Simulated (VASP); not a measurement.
All values below come from PBE GGA, VASP's PBE PAW potentials (set 64) (plane waves; VASP). For the first row: Numerical set-up: 520 eV cut-off, 9×9×9 Γ-centred mesh, first-order Methfessel-Paxton smearing of 0.10 eV, potentials Rb_sv.

```
system    energy (eV/atom)
--------  ----------------
Rb (bcc)           -0.9384
Rb atom            -0.1765
```

Atoms are spin-polarised in a large box without symmetry, with the spin fixed by Hund's rule; no zero-point energy is added.

Using the two energies in the table, work out the cohesive energy per atom of Rb.

The references average (1×(-0.1765))/1 = -0.1765 eV, so the cohesive energy is -0.1765 − (-0.9384) = 0.762 eV/atom. Measured: 0.860 eV/atom at 0 K (as given by Daniel Mejia-Rodriguez et al., Physical Review B (2018), arXiv:1807.09216; static lattice: zero-point vibration energy added).

The solid is elemental Rb in the bcc structure.
